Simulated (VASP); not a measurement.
# CsAuBr3: the band gap up a ladder of functionals, part 2 of 2

How does the gap of CsAuBr3 depend on the functional? The start is a computed cell from the Materials Project.

VASP 6.6.1, plane waves and PAW; the level of theory is named at each step.

So far, least gap on mesh and path (eV): step 2 (bands, level LDA, k 3×3×3) 0.626; step 3 (bands, level r2SCAN, k 3×3×3) 0.679; step 5 (bands, level BLYP, k 3×3×3) 0.619; step 7 (bands, level HSE06, k 3×3×3) 1.07.

## Step 8: Bands with LDA + SOC

This step: LDA, spin-orbit coupling; plane waves and PAW (Cs_sv, Au, Br) (VASP 6.6.1).

Spin-orbit coupling needs spinors and the noncollinear program, where each band holds one electron.

The input, INCAR:

```
SYSTEM = CsAuBr3
PREC = Accurate
ENCUT = 400
EDIFF = 1E-06
NELM = 100
ISMEAR = 0
SIGMA = 0.02
LREAL = .FALSE.
ALGO = Normal
GGA = CA
LNONCOLLINEAR = .TRUE.
MAGMOM = 0 0 0 0 0 0 0 0 0 0 0 0 0 0 0 0 0 0 0 0 0 0 0 0 0 0 0 0 0 0
NBANDS = 102
GGA_COMPAT = .FALSE.
LASPH = .TRUE.
LSORBIT = .TRUE.
LMAXMIX = 4
LORBIT = 11
LWAVE = .FALSE.
LCHARG = .FALSE.
KPAR = 2
NCORE = 4
```

The input, POSCAR:

```
CsAuBr3
1.0
   -3.9050657301      3.9050657301      5.7306000995
    3.9050657301     -3.9050657301      5.7306000995
    3.9050657301      3.9050657301     -5.7306000995
Cs Au Br
2 2 6
Direct
    0.2500000000      0.7500000000      0.5000000000
    0.7500000000      0.2500000000      0.5000000000
    0.0000000000      0.0000000000      0.0000000000
    0.5000000000      0.5000000000      0.0000000000
    0.2869080200      0.2869080200      0.0000000000
    0.2254450000      0.7745550000      0.0000000000
    0.7130919800      0.7130919800      0.0000000000
    0.2254450000      0.2254450000      0.4508900000
    0.7745550000      0.2254450000      0.0000000000
    0.7745550000      0.7745550000      0.5491100000
```

The input, KPOINTS:

```
Automatic mesh
0
Gamma
3 3 3
0 0 0
```

The input, KPOINTS_OPT:

```
Line mode
12
Line-mode
Reciprocal
  0.00000000   0.00000000   0.00000000 GAMMA
  0.00000000   0.00000000   0.50000000 X

  0.00000000   0.00000000   0.50000000 X
 -0.23218090   0.23218090   0.50000000 Y

 -0.23218090   0.23218090   0.50000000 Y
 -0.36609045   0.36609045   0.36609045 S

 -0.36609045   0.36609045   0.36609045 S
  0.00000000   0.00000000   0.00000000 GAMMA

  0.00000000   0.00000000   0.00000000 GAMMA
  0.50000000   0.50000000  -0.50000000 Z

  0.50000000   0.50000000  -0.50000000 Z
  0.36609045   0.63390955  -0.36609045 S1

  0.36609045   0.63390955  -0.36609045 S1
  0.00000000   0.50000000   0.00000000 N

  0.00000000   0.50000000   0.00000000 N
  0.25000000   0.25000000   0.25000000 P

  0.25000000   0.25000000   0.25000000 P
  0.50000000   0.50000000  -0.23218090 Y1

  0.50000000   0.50000000  -0.23218090 Y1
  0.50000000   0.50000000  -0.50000000 Z

  0.00000000   0.00000000   0.50000000 X
  0.25000000   0.25000000   0.25000000 P
```

Potentials, in the order of the species: Cs_sv, Au and Br (PBE family, release 64).

On the command line:

```
mpirun -np 8 vasp_ncl
```

It took 8.6 min on 8 MPI ranks of Intel Xeon 6975P-C (Granite Rapids), shared host; peak memory 3.4 GiB; 64 min of CPU time.

The electronic bands at the labelled points (eV, zero at the valence-band top; v1 is the highest filled band, c1 the lowest empty one):

```csv
point,v4,v3,v2,v1,c1,c2,c3,c4
Γ,-0.54,-0.54,-0.39,-0.39,1.51,1.51,2.50,2.50
0.45 of the way,-0.47,-0.47,-0.26,-0.26,1.13,1.13,2.76,2.76
X,-0.69,-0.69,-0.47,-0.47,1.59,1.59,4.04,4.04
0.45 of the way,-0.71,-0.71,-0.48,-0.48,1.42,1.42,4.08,4.08
Y,-0.53,-0.53,-0.38,-0.38,1.00,1.00,4.23,4.23
0.55 of the way,-0.52,-0.52,-0.39,-0.39,0.98,0.98,4.07,4.07
S,-0.54,-0.54,-0.46,-0.46,1.03,1.03,4.02,4.02
0.55 of the way,-0.44,-0.44,-0.06,-0.06,0.83,0.83,2.68,2.68
Γ,-0.54,-0.54,-0.39,-0.39,1.51,1.51,2.50,2.50
0.45 of the way,-0.58,-0.58,-0.48,-0.48,1.51,1.51,2.63,2.63
Z,-0.62,-0.62,-0.46,-0.46,1.50,1.50,3.91,3.91
0.45 of the way,-0.64,-0.64,-0.47,-0.47,1.38,1.38,3.94,3.94
S1,-0.54,-0.54,-0.46,-0.46,1.03,1.03,4.02,4.02
0.45 of the way,-0.50,-0.50,-0.25,-0.25,0.76,0.76,3.65,3.65
N,-0.51,-0.51,-0.09,-0.09,0.60,0.60,3.30,3.30
0.45 of the way,-0.70,-0.70,-0.54,-0.54,1.10,1.10,3.52,3.52
P,-0.72,-0.72,-0.59,-0.59,1.41,1.41,3.90,3.90
0.55 of the way,-0.72,-0.72,-0.52,-0.52,1.32,1.32,4.00,4.00
Y1,-0.53,-0.53,-0.38,-0.38,1.00,1.00,4.23,4.23
0.55 of the way,-0.66,-0.66,-0.47,-0.47,1.27,1.27,3.97,3.97
Z,-0.62,-0.62,-0.46,-0.46,1.50,1.50,3.91,3.91
jump to X,-0.69,-0.69,-0.47,-0.47,1.59,1.59,4.04,4.04
0.45 of the way,-0.71,-0.71,-0.52,-0.52,1.52,1.52,3.99,3.99
P,-0.72,-0.72,-0.59,-0.59,1.41,1.41,3.90,3.90
```

Of the projections kept (Cs, Au, Br), the largest for each band there; the rest of the weight can lie on other orbitals:

```csv
point,v4,v3,v2,v1,c1,c2,c3,c4
Γ,Br 0.94,Br 0.94,Br 0.75,Br 0.75,Br 0.54,Br 0.54,Au 0.50,Au 0.50
X,Br 0.68,Br 0.68,Br 0.69,Br 0.69,Br 0.52,Br 0.52,Au 0.51,Au 0.51
Y,Br 0.55,Br 0.55,Au 0.54,Au 0.54,Br 0.53,Br 0.53,Au 0.53,Au 0.53
S,Au 0.54,Au 0.54,Br 0.53,Br 0.53,Br 0.54,Br 0.54,Au 0.54,Au 0.54
Γ,Br 0.94,Br 0.94,Br 0.75,Br 0.75,Br 0.54,Br 0.54,Au 0.50,Au 0.50
Z,Br 0.97,Br 0.97,Br 0.55,Br 0.55,Br 0.54,Br 0.54,Au 0.52,Au 0.52
```

The gap is 0.60 eV, indirect. The direct gap lies only 0.010 eV higher. Against LDA that is -0.03 eV; this run took 5.1 times the core time.

## Step 9: Bands with TB-mBJ + SOC

This step: TB-mBJ, spin-orbit coupling; plane waves and PAW (Cs_sv, Au, Br) (VASP 6.6.1).

Changes to INCAR since step 8:

```diff
@@ -4,3 +4,3 @@
 EDIFF = 1E-06
-NELM = 100
+NELM = 150
 ISMEAR = 0
@@ -9,3 +9,4 @@
 ALGO = Normal
-GGA = CA
+METAGGA = MBJ
+LASPH = .TRUE.
 LNONCOLLINEAR = .TRUE.
@@ -14,3 +15,2 @@
 GGA_COMPAT = .FALSE.
-LASPH = .TRUE.
 LSORBIT = .TRUE.
```

POSCAR is that of step 8.

KPOINTS is that of step 8.

KPOINTS_OPT is that of step 8.

On the command line:

```
mpirun -np 8 vasp_ncl
```

Elapsed: 50 min, on 8 MPI ranks; peak memory 4.1 GiB.

The electronic loop ended without reaching EDIFF, so its numbers are not used.

## Step 10: The ladder as a table

This step: ladder of functionals on one cell; plane waves and PAW (VASP 6.6.1).

No new run; the numbers come from the runs before.

A gap of 0 means none; cost is the wall time of each run, as given at its step, times its ranks, without the set-up around it. Results by level, by row:

```csv
level,gap (eV),least direct gap (eV),pressure (GPa),cost (core minutes)
LDA,0.626,0.639,-2.38,13.5
r2SCAN,0.679,0.697,-0.07,41.6
BLYP,0.619,0.634,3.18,15.7
HSE06,1.07,1.097,-,418
LDA + SOC,0.599,0.609,-2.42,68.5
```

## Step 11: What came out

| Property | Result |
| --- | --- |
| gap, LDA | 0.626 eV |
| gap, r2SCAN | 0.679 eV |
| gap, BLYP | 0.619 eV |
| gap, HSE06 | 1.07 eV |
| gap, LDA + SOC | 0.599 eV |

**Reading.** For CsAuBr3, without spin-orbit coupling, the functional decides between a gap of 0.619 eV (BLYP) and 1.07 eV (HSE06), while across these levels the cost spans a factor of 31. HSE06 moves the gap by +0.44 eV from LDA, at about 31 times the core time, though on fewer points of the path. Spin-orbit coupling changes the LDA gap by -0.03 eV. Adding the spin-orbit shift of LDA (-0.03 eV) to levels run without it gives estimates of 1.04 eV for HSE06; the shift need not carry over unchanged. All levels use one geometry and one mesh, kept coarse to afford the hybrids, so no gap here is fully converged. Costs come from a shared host, and the hybrids use PRECFOCK = Fast. Not obtained: TB-mBJ, because the run did not converge. Not obtained: TB-mBJ + SOC, because the run did not converge. These are single-particle gaps of a static lattice, without excitons or temperature.

[Lines on the potential files, build, host, timing and source positions are cut from VASP's logs without a mark.]

[Logs are printed without paths, hosts, clocks, repeated set-up lines and the standing remarks that a program may print on its own settings, such as how far it seeks lower states.]

[Hosts, paths, dates, database ids (printed as entryN), source tags and the programs' standing remarks are cut or masked in the printed files.]

[A measured line is paired with the nearest computed mode of its activity, which favours agreement.]

[In band tables of VASP the shares of atoms and orbitals are scaled to a sum of 1 inside the atoms' spheres.]
